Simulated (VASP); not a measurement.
# Be2Ag (Fd-3m) in VASP: notebook

One crystal, Be2Ag, is run at these levels: r2SCAN; tasks: single point, relaxation of cell and atoms.

Program: VASP 6.6.1. These are calculated values, not measurements. Logs are shortened: lines on timing, memory, paths and dates and some standing lists are left out, and cuts for length are marked.

## Step 1: Starting point

Symmetry: Fd-3m, No. 227, cubic system. The conventional cell has a = 6.385 Å, b = 6.385 Å, c = 6.385 Å, α = 90.00°, β = 90.00°, γ = 90.00°. Ag (site symmetry -43m) has 12 Be at 2.65 Å and 4 Ag at 2.76 Å as nearest neighbours. Be (site symmetry -3m) has 6 Be at 2.26 Å as nearest neighbours.

## Step 2: Single point, r2SCAN

POSCAR reads:

```
Be2Ag
1.0
    0.0000000000      3.1922515862      3.1922515862
    3.1922515862      0.0000000000      3.1922515862
    3.1922515862      3.1922515862      0.0000000000
Ag Be
2 4
Direct
    0.0000000000      0.0000000000      0.0000000000
    0.2500000000      0.2500000000      0.2500000000
    0.6250000000      0.6250000000      0.6250000000
    0.1250000000      0.6250000000      0.6250000000
    0.6250000000      0.6250000000      0.1250000000
    0.6250000000      0.1250000000      0.6250000000
```

INCAR.step1 reads:

```
SYSTEM = Be2Ag
PREC = Accurate
ENCUT = 520
ISMEAR = -1
SIGMA = 0.1
LREAL = .False.
LASPH = .True.
NELM = 80
NBANDS = 24
GGA = PE
ALGO = Normal
EDIFF = 1E-4
LWAVE = .True.
LCHARG = .False.
```

INCAR.step2 reads:

```
SYSTEM = Be2Ag
PREC = Accurate
ENCUT = 520
EDIFF = 1E-7
ISMEAR = -1
SIGMA = 0.1
LREAL = .False.
LASPH = .True.
NELM = 80
ALGO = Normal
ISIF = 2
LWAVE = .False.
LCHARG = .True.
METAGGA = R2SCAN
LMIXTAU = .True.
LELF = .True.
LVHAR = .True.
NBANDS = 24
ISTART = 1
```

KPOINTS reads:

```
regular mesh
0
Gamma
  5 5 5
  0 0 0
```

Potentials or basis: VASP PAW PBE potentials, release 64 (Ag, Be).

Run with:

```bash
$ cat potpaw_PBE.64/Ag/POTCAR potpaw_PBE.64/Be/POTCAR > POTCAR
$ cp INCAR.step1 INCAR
$ mpirun -np 1 vasp_std > vasp.out
$ cp INCAR.step2 INCAR
$ mpirun -np 1 vasp_std > vasp.out
```

OUTCAR:

```text
SYSTEM = Be2Ag
   PREC = Accurate
   ENCUT = 520
   EDIFF = 1E-7
   ISMEAR = -1
   LREAL = .False.
   LASPH = .True.
   NELM = 80
   ISIF = 2
   METAGGA = R2SCAN
   ISTART = 1

 ion  position               nearest neighbor table
   1  0.000  0.000  0.000-   3 2.65   6 2.65   3 2.65   4 2.65   3 2.65   4 2.65   6 2.65   5 2.65
                             5 2.65   4 2.65   5 2.65   6 2.65   2 2.76   2 2.76   2 2.76   2 2.76
   2  0.250  0.250  0.250-   3 2.65   4 2.65   6 2.65   3 2.65   4 2.65   3 2.65   6 2.65   5 2.65
                             5 2.65   6 2.65   5 2.65   4 2.65   1 2.76   1 2.76   1 2.76   1 2.76
   3  0.625  0.625  0.625-   4 2.26   5 2.26   6 2.26   5 2.26   6 2.26   4 2.26   1 2.65   2 2.65
                             1 2.65   2 2.65   1 2.65   2 2.65
   4  0.125  0.625  0.625-   3 2.26   5 2.26   6 2.26   3 2.26   5 2.26   6 2.26   2 2.65   1 2.65
                             2 2.65   1 2.65   1 2.65   2 2.65
   5  0.625  0.625  0.125-   3 2.26   3 2.26   4 2.26   6 2.26   6 2.26   4 2.26   1 2.65   2 2.65
                             1 2.65   2 2.65   1 2.65   2 2.65
   6  0.625  0.125  0.625-   3 2.26   5 2.26   3 2.26   4 2.26   5 2.26   4 2.26   1 2.65   2 2.65
                             1 2.65   2 2.65   1 2.65   2 2.65

  LATTYP: Found a face centered cubic cell.
 ALAT       =     6.3845031724

  Lattice vectors:

 A1 = (   0.0000000000,   3.1922515862,   3.1922515862)
 A2 = (   3.1922515862,   0.0000000000,   3.1922515862)
 A3 = (   3.1922515862,   3.1922515862,   0.0000000000)

Analysis of symmetry for initial positions (statically):
=====================================================================
 Subroutine PRICEL returns:
 Original cell was already a primitive cell.

 Routine SETGRP: Setting up the symmetry group for a
 face centered cubic supercell.

 Subroutine GETGRP returns: Found 48 space group operations
 (whereof 24 operations were pure point group operations)
 out of a pool of 48 trial point group operations.

The static configuration has the point symmetry T_d .
 The point group associated with its full space group is O_h .

Analysis of symmetry for dynamics (positions and initial velocities):
=====================================================================
 Subroutine PRICEL returns:
 Original cell was already a primitive cell.

 Routine SETGRP: Setting up the symmetry group for a
 face centered cubic supercell.

 Subroutine GETGRP returns: Found 48 space group operations
 (whereof 24 operations were pure point group operations)
 out of a pool of 48 trial point group operations.

The dynamic configuration has the point symmetry T_d .
 The point group associated with its full space group is O_h .

 Subroutine INISYM returns: Found 48 space group operations
 (whereof 24 operations are pure point group operations),
 and found     1 'primitive' translations

----------------------------------------------------------------------------------------

                                     Primitive cell

  volume of cell :      65.0611

  direct lattice vectors                    reciprocal lattice vectors
     0.000000000  3.192251586  3.192251586    -0.156629259  0.156629259  0.156629259
     3.192251586  0.000000000  3.192251586     0.156629259 -0.156629259  0.156629259
     3.192251586  3.192251586  0.000000000     0.156629259  0.156629259 -0.156629259

  length of vectors
     4.514525488  4.514525488  4.514525488     0.271289834  0.271289834  0.271289834

  position of ions in fractional coordinates (direct lattice)
     0.000000000  0.000000000  0.000000000
     0.250000000  0.250000000  0.250000000
     0.625000000  0.625000000  0.625000000
     0.125000000  0.625000000  0.625000000
     0.625000000  0.625000000  0.125000000
     0.625000000  0.125000000  0.625000000

  ion indices of the primitive-cell ions
   primitive index   ion index
                 1           1
                 2           2
                 3           3
                 4           4
                 5           5
                 6           6

----------------------------------------------------------------------------------------

 KPOINTS: regular mesh

Automatic generation of k-mesh.
 Grid dimensions read from file:
 generate k-points for:    5    5    5

 Generating k-lattice:

  Cartesian coordinates                     Fractional coordinates (reciprocal lattice)
    -0.031325852  0.031325852  0.031325852     0.200000000  0.000000000  0.000000000
     0.031325852 -0.031325852  0.031325852     0.000000000  0.200000000  0.000000000
     0.031325852  0.031325852 -0.031325852     0.000000000  0.000000000  0.200000000

  Length of vectors
     0.054257967  0.054257967  0.054257967

  Shift w.r.t. Gamma in fractional coordinates (k-lattice)
     0.000000000  0.000000000  0.000000000

 Subroutine IBZKPT returns following result:
 ===========================================

 Found     10 irreducible k-points:

 Following reciprocal coordinates:
            Coordinates               Weight
  0.000000  0.000000  0.000000      1.000000
  0.200000  0.000000  0.000000      8.000000
  0.400000  0.000000  0.000000      8.000000
  0.200000  0.200000  0.000000      6.000000
  0.400000  0.200000  0.000000     24.000000
 -0.400000  0.200000  0.000000     24.000000
 -0.200000  0.200000  0.000000     12.000000
  0.400000  0.400000  0.000000      6.000000
 -0.400000  0.400000  0.000000     12.000000
 -0.400000  0.400000  0.200000     24.000000
   k-points           NKPTS =     10   k-points in BZ     NKDIM =     10   number of bands    NBANDS=     24
   number of dos      NEDOS =    301   number of ions     NIONS =      6
   total plane-waves  NPLWV =  46656
   dimension x,y,z NGX =    36 NGY =   36 NGZ =   36
   dimension x,y,z NGXF=    72 NGYF=   72 NGZF=   72
   ions per type =               2   4
   NGX,Y,Z   is equivalent  to a cutoff of  13.26, 13.26, 13.26 a.u.
   NGXF,Y,Z  is equivalent  to a cutoff of  26.51, 26.51, 26.51 a.u.
 SYSTEM =  Be2Ag
   PREC   = accura    normal or accurate (medium, high low for compatibility)
   ISTART =      1    job   : 0-new  1-cont  2-samecut
   ICHARG =      0    charge: 1-file 2-atom 10-const
   ISPIN  =      1    spin polarized calculation?
   LNONCOLLINEAR =      F non collinear calculations
   LSORBIT =      F    spin-orbit coupling
   LASPH  =      T    aspherical Exc in radial PAW
   ENCUT  =  520.0 eV  38.22 Ry    6.18 a.u.   8.39  8.39  8.39*2*pi/ulx,y,z
   NELM   =     80;   NELMIN=  2; NELMDL=  0     # of ELM steps
   EDIFF  = 0.1E-06   stopping-criterion for ELM
   LREAL  =      F    real-space projection
   EDIFFG = 0.1E-05   stopping-criterion for IOM
   NSW    =      0    number of steps for IOM
   IBRION =     -1    ionic relax: 0-MD 1-quasi-New 2-CG
   NFREE  =      0    steps in history (QN), initial steepest desc. (CG)
   ISIF   =      2    stress and relaxation
   ISYM   =      2    0-nonsym 1-usesym 2-fastsym
   POTIM  = 0.5000    time-step for ionic-motion
   TEBEG  =    0.0;   TEEND  =   0.0 temperature during run
   PSTRESS=    0.0 pullay stress
   NELECT =      30.0000    total number of electrons
   NUPDOWN=      -1.0000    fix difference up-down
   EMIN   =  10.00;   EMAX   =-10.00  energy-range for DOS
   EFERMI =   0.00;   METHOD = LEGACY
   ISMEAR =    -1;   SIGMA  =   0.10  broadening in eV -4-tet -1-fermi 0-gaus
   EFERMI_NEDOS =   21; number of points for ismear=-14 and -15
   IALGO  =     38    algorithm
   IMIX   =      4    mixing-type and parameters
     AMIX     =   0.40;   BMIX     =  1.00
     AMIX_MAG =   1.60;   BMIX_MAG =  1.00
  volume/ion in A,a.u.               =      10.84        73.18
  Fermi-wavevector in a.u.,A,eV,Ry     =   1.264760  2.390050 21.764124  1.599618
  Thomas-Fermi vector in A             =   2.398049
   LORBIT       =      0    0 simple, 1 ext, 2 COOP (PROOUT), +10 PAW based schemes
   METAGGA = R2SCAN    functional components
   LHFCALC =     F    Hartree Fock is set to
   AEXX    =    0.0000 exact exchange contribution
   IVDW    =     0    specifies the selected vdW correction
   LEPSILON=     F    determine dielectric tensor
   LRPA    =     F    only Hartree local field effects (RPA)
 non-spin polarized calculation
  energy-cutoff  :      520.00
  volume of cell :       65.06
 maximum number of plane-waves:      1807
 NGX is ok and might be reduce to    36
   NGX = 17   NGY = 17   NGZ = 17

 number of electron      30.0000001 magnetization

 Free energy of the ion-electron system (eV)
  ---------------------------------------------------
  ext. energy  EPLUGINS =         0.00000000
  ---------------------------------------------------
  free energy    TOTEN  =       -59.88620125 eV

  energy without entropy =      -59.83726649  energy(sigma->0) =      -59.86173387

 E-fermi :   8.2552     XC(G=0): -12.4485

 val. band max:        8.2525743222   @ k =  -0.4000   0.4000   0.0000
 cond. band min:       8.2727513695   @ k =  -0.2000   0.2000   0.0000
 fundamental gap:      0.0201770473
 Fermi energy:         8.2552424973

 k-point     1 :       0.0000    0.0000    0.0000
  band No.  band energies     occupation
      1      -2.4997      2.00000
      2       1.0949      2.00000
      3       1.0949      2.00000
      4       1.6330      2.00000
      5       1.6330      2.00000
      6       1.6330      2.00000
[... 16 lines left out ...]
     23      13.8198      0.00000
     24      13.8198      0.00000

 k-point     2 :       0.2000    0.0000    0.0000
  band No.  band energies     occupation
      1      -2.0747      2.00000
      2       1.0970      2.00000
      3       1.0970      2.00000
      4       1.5325      2.00000
      5       1.6893      2.00000
      6       1.6893      2.00000
[... 16 lines left out ...]
     23      16.2859      0.00000
     24      16.2859      0.00000

 k-point     3 :       0.4000    0.0000    0.0000
  band No.  band energies     occupation
      1      -0.9180      2.00000
      2       0.5455      2.00000
      3       1.1508      2.00000
      4       1.1508      2.00000
      5       1.5816      2.00000
      6       1.5816      2.00000
[... 16 lines left out ...]
     23      16.7794      0.00000
     24      17.5860      0.00000

 k-point     4 :       0.2000    0.2000    0.0000
  band No.  band energies     occupation
      1      -1.9332      2.00000
      2       0.7918      2.00000
      3       1.3338      2.00000
      4       1.5239      2.00000
      5       1.6403      2.00000
      6       1.6403      2.00000
[... 16 lines left out ...]
     23      15.1498      0.00000
     24      15.9125      0.00000

 k-point     5 :       0.4000    0.2000    0.0000
  band No.  band energies     occupation
      1      -1.0322      2.00000
      2       0.5539      2.00000
      3       1.0922      2.00000
      4       1.4319      2.00000
      5       1.6347      2.00000
      6       1.7473      2.00000
[... 16 lines left out ...]
     23      16.5974      0.00000
     24      17.8250      0.00000

 k-point     6 :      -0.4000    0.2000    0.0000
  band No.  band energies     occupation
      1      -0.2494      2.00000
      2       0.2212      2.00000
      3       0.9780      2.00000
      4       1.2092      2.00000
      5       1.7896      2.00000
      6       1.8127      2.00000
[... 16 lines left out ...]
     23      17.1332      0.00000
     24      18.7220      0.00000

 k-point     7 :      -0.2000    0.2000    0.0000
  band No.  band energies     occupation
      1      -1.4072      2.00000
      2       0.9605      2.00000
      3       1.0413      2.00000
      4       1.2020      2.00000
      5       1.6281      2.00000
      6       1.9495      2.00000
[... 16 lines left out ...]
     23      16.6993      0.00000
     24      17.5693      0.00000

 k-point     8 :       0.4000    0.4000    0.0000
  band No.  band energies     occupation
      1      -0.5036      2.00000
      2       0.2511      2.00000
      3       1.0683      2.00000
      4       1.6603      2.00000
      5       1.6603      2.00000
      6       1.9007      2.00000
[... 16 lines left out ...]
     23      17.3860      0.00000
     24      18.6654      0.00000

 k-point     9 :      -0.4000    0.4000    0.0000
  band No.  band energies     occupation
      1       0.0100      2.00000
      2       0.1521      2.00000
      3       1.2655      2.00000
      4       1.4897      2.00000
      5       1.6065      2.00000
      6       1.9445      2.00000
[... 16 lines left out ...]
     23      18.5435      0.00000
     24      19.1736      0.00000

 k-point    10 :      -0.4000    0.4000    0.2000
  band No.  band energies     occupation
      1      -0.2134      2.00000
      2       0.3239      2.00000
      3       1.0307      2.00000
      4       1.5466      2.00000
      5       1.7691      2.00000
      6       1.8188      2.00000
[... 16 lines left out ...]
     23      17.8280      0.00000
     24      17.8484      0.00000

------------------------ aborting loop because EDIFF is reached ----------------------------------------

  FORCE on cell =-STRESS in cart. coord.  units (eV):
  Direction    XX          YY          ZZ          XY          YZ          ZX
  --------------------------------------------------------------------------------------
  -------------------------------------------------------------------------------------
  Total        0.0472980      0.0472980      0.0472980      0.0000000      0.0000000      0.0000000
  in kB        1.1647487      1.1647487      1.1647487      0.0000000      0.0000000      0.0000000
  external PRESSURE =       1.1647487 kB  Pullay stress =       0.0000000 kB

 VOLUME and BASIS-vectors are now :
 -----------------------------------------------------------------------------
  energy-cutoff  :      520.00
  volume of cell :       65.06
      direct lattice vectors                 reciprocal lattice vectors
     0.000000000  3.192251586  3.192251586    -0.156629259  0.156629259  0.156629259
     3.192251586  0.000000000  3.192251586     0.156629259 -0.156629259  0.156629259
     3.192251586  3.192251586  0.000000000     0.156629259  0.156629259 -0.156629259

 POSITION                                       TOTAL-FORCE (eV/Angst)
 -----------------------------------------------------------------------------------
      0.00000      0.00000      0.00000         0.000000      0.000000      0.000000
      1.59613      1.59613      1.59613        -0.000000     -0.000000     -0.000000
      3.99031      3.99031      3.99031        -0.000000      0.000000      0.000000
      3.99031      2.39419      2.39419        -0.000000      0.000000      0.000000
      2.39419      2.39419      3.99031        -0.000000      0.000000      0.000000
      2.39419      3.99031      2.39419        -0.000000      0.000000      0.000000
 -----------------------------------------------------------------------------------
    total drift:                                0.000000     -0.000000      0.000000

  FREE ENERGIE OF THE ION-ELECTRON SYSTEM (eV)
  ---------------------------------------------------
  free  energy   TOTEN  =       -59.8862012549 eV

  energy  without entropy=      -59.8372664864  energy(sigma->0) =      -59.86173387
```

Run time: 74 s. Hardware: 1 thread of Intel Xeon Platinum 8488C (Sapphire Rapids), shared host; peak memory 0.22 GiB.

What came out:

```yaml
Free_energy: -59.8862 eV
Pressure: 0.1 GPa
Band_gap_on_the_k_mesh: none (metal or under the smearing width)
```

Caveat: the PAW data sets were made with another functional, which shifts forces and pressure a little.

[end of part 1 of 2]
